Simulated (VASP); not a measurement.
# How SCF solver and PAW data sets change a VASP run on ZrO2 (Cubic zirconia)

A convergence test on ZrO2 (Cubic zirconia): the SCF solver and PAW data sets. The atoms are off their equilibrium sites, so that forces can be compared too. The series runs use r2SCAN. The SCF solver tried: ALGO = Normal; ALGO = Fast; ALGO = VeryFast; ALGO = All; ALGO = Damped; AMIX = 0.1, BMIX = 0.01; AMIX = 0.8; IMIX = 1, AMIX = 0.2. The PAW data sets tried: minimal 64: Zr_sv O; recommended 54: Zr_sv O; gw 64: Zr_sv_GW O_GW; hard 64: Zr_sv O_h; soft 64: Zr_sv O_s. The atoms of the start are displaced at random from the sites of a Fm-3m cell.

Main program and level: VASP 6.6.1; r2SCAN; plane waves and PAW (Zr_sv, O), in the first sound run; inputs show where later runs differ.

Report form: the programs' logs are mostly left out.

The database entry behind the starting cell differs from later determinations by our own check (about 0.5 % short), so it need not match the best structure at ambient conditions.

## (1) Starting point

It takes space group P1 (No. 1, triclinic). Conventional cell: a = 3.585 Å, b = 3.585 Å, c = 3.585 Å, α = 60.00°, β = 60.00°, γ = 60.00°. Zr has 8 O at 2.16 to 2.28 Å nearest. Nearest to O lie 4 Zr at 2.16 to 2.28 Å. Nearest to O lie 4 Zr at 2.18 to 2.22 Å. Farther neighbours and most contacts between anions are not listed.

Structure file:

```xyz
3
Lattice="0.0000 2.5350 2.5350 2.5350 0.0000 2.5350 2.5350 2.5350 0.0000" Properties=species:S:1:pos:R:3 pbc="T T T"
Zr    0.0446    0.0157    0.0061
O     1.2559    1.2323    1.3122
O     3.8213    3.8144    3.8033
```

## (2) SCF solver: ALGO = Normal

All solvers should reach one answer; they differ in cycles and robustness. r2SCAN adds the kinetic-energy density, costs more than a GGA and is run with LASPH.

INCAR reads:

```
SYSTEM = ZrO2
PREC = Accurate
ENCUT = 520
EDIFF = 1E-06
NELM = 100
ISMEAR = -1
SIGMA = 0.05
LREAL = .FALSE.
ALGO = Normal
METAGGA = R2SCAN
LASPH = .TRUE.
NBANDS = 18
LORBIT = 11
LWAVE = .FALSE.
LCHARG = .FALSE.
KPAR = 4
ISIF = 2
```

POSCAR reads:

```
ZrO2
1.0
    0.0000000000      2.5350000000      2.5350000000
    2.5350000000      0.0000000000      2.5350000000
    2.5350000000      2.5350000000      0.0000000000
Zr O
1 2
Direct
   -0.0044950000      0.0068950000      0.0107050000
    0.2541490000      0.2634790000      0.2319500000
    0.7487740000      0.7515300000      0.7559040000
```

KPOINTS reads:

```
Automatic mesh
0
Gamma
9 9 9
0 0 0
```

Potentials, in the order of the species: Zr_sv and O (PBE family, release 64).

Started as:

```bash
mpirun -np 4 vasp_std
```

Wall time 93 s (4 MPI ranks of Intel Xeon 6975P-C (Granite Rapids), shared host); peak memory 1.2 GiB.

The gap is read on the k-mesh alone, so it is an upper bound where the band edges lie off the mesh. The PAW data sets were made with PBE, which is usual practice but a small mismatch for other functionals.

This step gave:

```
SCF cycles                     : 14
electrons                      : 24
bands                          : 18
irreducible k-points           : 365
symmetry operations            : 1
free energy (TOTEN)            : -45.82 eV
Fermi energy                   : 8.024 eV
pressure                       : 3.944 GPa
metallic                       : no
valence top at k               : -0.4444, 0.4444, 0
conduction bottom at k         : 0, 0, 0
least direct gap at k          : 0, 0, 0
gap on the k-mesh              : 3.956 eV
least direct gap on the k-mesh : 4.456 eV
```

The series starts at -15.2733 eV an atom and 3.94 GPa, after 14 cycles in 93 s.

## (3) SCF solver: ALGO = Fast

Edit INCAR of step 2 so:

```diff
@@ -8,3 +8,3 @@
 LREAL = .FALSE.
-ALGO = Normal
+ALGO = Fast
 METAGGA = R2SCAN
```

POSCAR is that of step 2.

KPOINTS is that of step 2.

Started as:

```bash
mpirun -np 4 vasp_std
```

Wall time 3.4 min (4 MPI ranks); peak memory 1.2 GiB; 13 min of CPU time.

Against the first of the series the energy stays within 0.01 meV an atom; the pressure moves by +0.01 GPa, after 20 cycles in 3.4 min.

## (4) SCF solver: ALGO = VeryFast

Edit INCAR of step 3 so:

```diff
@@ -8,3 +8,3 @@
 LREAL = .FALSE.
-ALGO = Fast
+ALGO = VeryFast
 METAGGA = R2SCAN
```

POSCAR is that of step 3.

KPOINTS is that of step 3.

Started as:

```bash
mpirun -np 4 vasp_std
```

Wall time 5 min (4 MPI ranks); peak memory 1.2 GiB.

Against the first of the series the energy moves by +14.90 meV an atom and the pressure by +0.13 GPa, after 29 cycles in 5 min.

## (5) SCF solver: ALGO = All

Edit INCAR of step 4 so:

```diff
@@ -8,3 +8,3 @@
 LREAL = .FALSE.
-ALGO = VeryFast
+ALGO = All
 METAGGA = R2SCAN
```

POSCAR is that of step 4.

KPOINTS is that of step 4.

Started as:

```bash
mpirun -np 4 vasp_std
```

The job ended after 2.9 min (4 MPI ranks; peak memory 2 GiB; 12 min of CPU time).

Against the first of the series the energy stays within 0.01 meV an atom; the pressure moves by +0.01 GPa, after 24 cycles in 2.9 min.

## (6) SCF solver: ALGO = Damped

Edit INCAR of step 5 so:

```diff
@@ -8,3 +8,3 @@
 LREAL = .FALSE.
-ALGO = All
+ALGO = Damped
 METAGGA = R2SCAN
```

POSCAR is that of step 5.

KPOINTS is that of step 5.

Started as:

```bash
mpirun -np 4 vasp_std
```

Run time: 4.7 min. Hardware: 4 MPI ranks; peak memory 2 GiB.

Against the first of the series the energy moves by +0.02 meV an atom and the pressure by +0.02 GPa, after 50 cycles in 4.7 min.

## (7) SCF solver: AMIX = 0.1, BMIX = 0.01

Edit INCAR of step 6 so:

```diff
@@ -8,3 +8,3 @@
 LREAL = .FALSE.
-ALGO = Damped
+ALGO = Normal
 METAGGA = R2SCAN
@@ -17 +17,3 @@
 ISIF = 2
+AMIX = 0.1
+BMIX = 0.01
```

POSCAR is that of step 6.

KPOINTS is that of step 6.

Started as:

```bash
mpirun -np 4 vasp_std
```

The job ended after 2.5 min (4 MPI ranks; peak memory 1.2 GiB).

Against the first of the series the energy stays within 0.01 meV an atom; the pressure moves by -0.07 GPa, after 23 cycles in 2.5 min.

## (8) SCF solver: AMIX = 0.8

Edit INCAR of step 7 so:

```diff
@@ -17,3 +17,2 @@
 ISIF = 2
-AMIX = 0.1
-BMIX = 0.01
+AMIX = 0.8
```

POSCAR is that of step 7.

KPOINTS is that of step 7.

Started as:

```bash
mpirun -np 4 vasp_std
```

The job ended after 1.8 min (4 MPI ranks; peak memory 1.2 GiB; 6.6 min of CPU time).

Against the first of the series the energy stays within 0.01 meV an atom; the pressure moves by +0.01 GPa, after 15 cycles in 1.8 min.

## (9) SCF solver: IMIX = 1, AMIX = 0.2

Edit INCAR of step 8 so:

```diff
@@ -17,2 +17,3 @@
 ISIF = 2
-AMIX = 0.8
+IMIX = 1
+AMIX = 0.2
```

POSCAR is that of step 8.

KPOINTS is that of step 8.

Started as:

```bash
mpirun -np 4 vasp_std
```

The job ended after 3.7 min (4 MPI ranks; peak memory 1.2 GiB; 15 min of CPU time).

Against the first of the series the energy stays within 0.01 meV an atom and the pressure within 0.01 GPa, after 37 cycles in 3.7 min.

## (10) The SCF solver series as a table

This step: convergence of r2SCAN results with the solver; plane waves and PAW (VASP 6.6.1).

This step runs nothing: it gathers the runs above.

Differences are taken from the run with ALGO = Normal. Results of the series, by row:

```csv
setting,status,energy less the reference (meV/atom),pressure (GPa),largest force difference (meV/Å),gap (eV),SCF cycles,wall time (s)
ALGO = Normal,converged,0,3.944,0,3.956,14,93
ALGO = Fast,converged,3.47e-4,3.958,0.592,3.956,20,202
ALGO = VeryFast,converged,14.9,4.073,6.159,0,29,302
ALGO = All,converged,5.87e-4,3.95,0.185,3.956,24,176
ALGO = Damped,converged,0.01584,3.961,0.172,3.956,50,284
"AMIX = 0.1, BMIX = 0.01",converged,-1.87e-4,3.877,0.041,3.955,23,151
AMIX = 0.8,converged,-1.37e-4,3.952,0.062,3.956,15,105
"IMIX = 1, AMIX = 0.2",converged,8.50e-4,3.948,0.071,3.956,37,222
```

## (11) PAW data sets: minimal 64: Zr sv O

This step: r2SCAN; plane waves and PAW (Zr_sv, O) (VASP 6.6.1).

Data sets differ in which electrons are valence and how hard the partial waves are.

Edit INCAR of step 9 so:

```diff
@@ -17,3 +17 @@
 ISIF = 2
-IMIX = 1
-AMIX = 0.2
```

POSCAR is that of step 9.

KPOINTS is that of step 9.

Started as:

```bash
mpirun -np 4 vasp_std
```

The job ended after 98 s (4 MPI ranks; peak memory 1.2 GiB).

Numbers from this step:

```
SCF cycles                     : 14
Fermi energy                   : 8.024 eV
pressure                       : 3.944 GPa
least direct gap on the k-mesh : 4.456 eV
```

The series starts at -15.2733 eV an atom and 3.94 GPa, after 14 cycles in 98 s.

## (12) PAW data sets: recommended 54: Zr sv O

INCAR is that of step 11.

POSCAR is that of step 11.

KPOINTS is that of step 11.

Potentials, in the order of the species: Zr_sv and O (PBE family, release 54).

Started as:

```bash
mpirun -np 4 vasp_std
```

Run time: 1.7 min. Hardware: 4 MPI ranks; peak memory 1.2 GiB.

With 24 valence electrons the pressure is 3.94 GPa, +0.00 GPa from the first of the series, after 14 cycles in 1.7 min.

## (13) PAW data sets: GW 64: Zr sv GW O GW

This step: r2SCAN; plane waves and PAW (Zr_sv_GW, O_GW) (VASP 6.6.1).

Edit INCAR of step 12 so:

```diff
@@ -2,3 +2,3 @@
 PREC = Accurate
-ENCUT = 520
+ENCUT = 540
 EDIFF = 1E-06
```

POSCAR is that of step 12.

KPOINTS is that of step 12.

PAW data sets: Zr_sv_GW and O_GW (PBE family, release 64).

Started as:

```bash
mpirun -np 4 vasp_std
```

Wall time 2.1 min (4 MPI ranks); peak memory 1.5 GiB; 7.4 min of CPU time.

With 24 valence electrons the pressure is 2.31 GPa, -1.63 GPa from the first of the series, after 15 cycles in 2.1 min.

## (14) PAW data sets: hard 64: Zr sv O h

This step: r2SCAN; plane waves and PAW (Zr_sv, O_h) (VASP 6.6.1).

Edit INCAR of step 13 so:

```diff
@@ -2,3 +2,3 @@
 PREC = Accurate
-ENCUT = 540
+ENCUT = 1000
 EDIFF = 1E-06
```

POSCAR is that of step 13.

KPOINTS is that of step 13.

The projector-augmented-wave data sets are Zr_sv and O_h (PBE family, release 64).

Started as:

```bash
mpirun -np 4 vasp_std
```

The job ended after 4.5 min (4 MPI ranks; peak memory 2.6 GiB).

With 24 valence electrons the pressure is 4.00 GPa, +0.06 GPa from the first of the series, after 14 cycles in 4.5 min.

## (15) PAW data sets: soft 64: Zr sv O s

This step: r2SCAN; plane waves and PAW (Zr_sv, O_s) (VASP 6.6.1).

Edit INCAR of step 14 so:

```diff
@@ -2,3 +2,3 @@
 PREC = Accurate
-ENCUT = 1000
+ENCUT = 400
 EDIFF = 1E-06
```

POSCAR is that of step 14.

KPOINTS is that of step 14.

The projector-augmented-wave data sets are Zr_sv and O_s (PBE family, release 64).

Started as:

```bash
mpirun -np 4 vasp_std
```

Wall time 44 s (4 MPI ranks); peak memory 0.96 GiB; 2.6 min of CPU time.

With 24 valence electrons the pressure is 3.40 GPa, -0.55 GPa from the first of the series, after 14 cycles in 44 s.

## (16) The PAW data sets series as a table

This step: convergence of r2SCAN results with the datasets; plane waves and PAW (VASP 6.6.1).

No new run; the numbers come from the runs before.

Differences are taken from the run with minimal 64: Zr_sv O. Results of the series, by row:

```csv
setting,status,pressure (GPa),largest force difference (meV/Å),gap (eV),SCF cycles,wall time (s)
"minimal 64: Zr_sv O, 520 eV",converged,3.944,0,3.956,14,98
"recommended 54: Zr_sv O, 520 eV",converged,3.944,0,3.956,14,104
"gw 64: Zr_sv_GW O_GW, 540 eV",converged,2.312,5.571,3.969,15,125
"hard 64: Zr_sv O_h, 1000 eV",converged,4.001,1.137,3.965,14,273
"soft 64: Zr_sv O_s, 400 eV",converged,3.395,8.03,3.952,14,44
```

## (17) What came out

- fewest SCF cycles: ALGO = Normal (14)
- most SCF cycles among converged runs: ALGO = Damped (50)
- spread of the pressure over the SCF solver: 0.195 GPa
- spread of the energy over the SCF solver: 14.9 meV/atom
- spread of the pressure over the PAW data sets: 1.69 GPa

**Reading.** Among the SCF solver, ALGO = VeryFast moves the energy most against ALGO = Normal (+14.9 meV an atom, 6.2 meV/Å in forces), and ALGO = VeryFast the pressure (+0.13 GPa). No setting beats the 93 s of ALGO = Normal by a fifth or more; the slowest converged run is ALGO = VeryFast, at 5 min. On a shared host such times are rough. A difference of this size means that a solver ended in another electronic state, or stopped short of the minimum. The choice of data set moves the pressure between 2.31 GPa (gw 64: Zr_sv_GW O_GW) and 4.00 GPa (hard 64: Zr_sv O_h); the cutoffs differ too (1000, 400, 520 and 540 eV). The gap moves by up to 0.02 eV. Data sets differ in their zero of energy, so energies are not compared.

[Lines on the potential files, build, host, timing and source positions are cut from VASP's logs without a mark.]

[Logs are printed without paths, hosts, clocks, repeated set-up lines and the standing remarks that a program may print on its own settings, such as how far it seeks lower states.]

[Hosts, paths, dates, database ids (printed as entryN), source tags and the programs' standing remarks are cut or masked in the printed files.]

[A measured line is paired with the nearest computed mode of its activity, which favours agreement.]

[In band tables of VASP the shares of atoms and orbitals are scaled to a sum of 1 inside the atoms' spheres.]
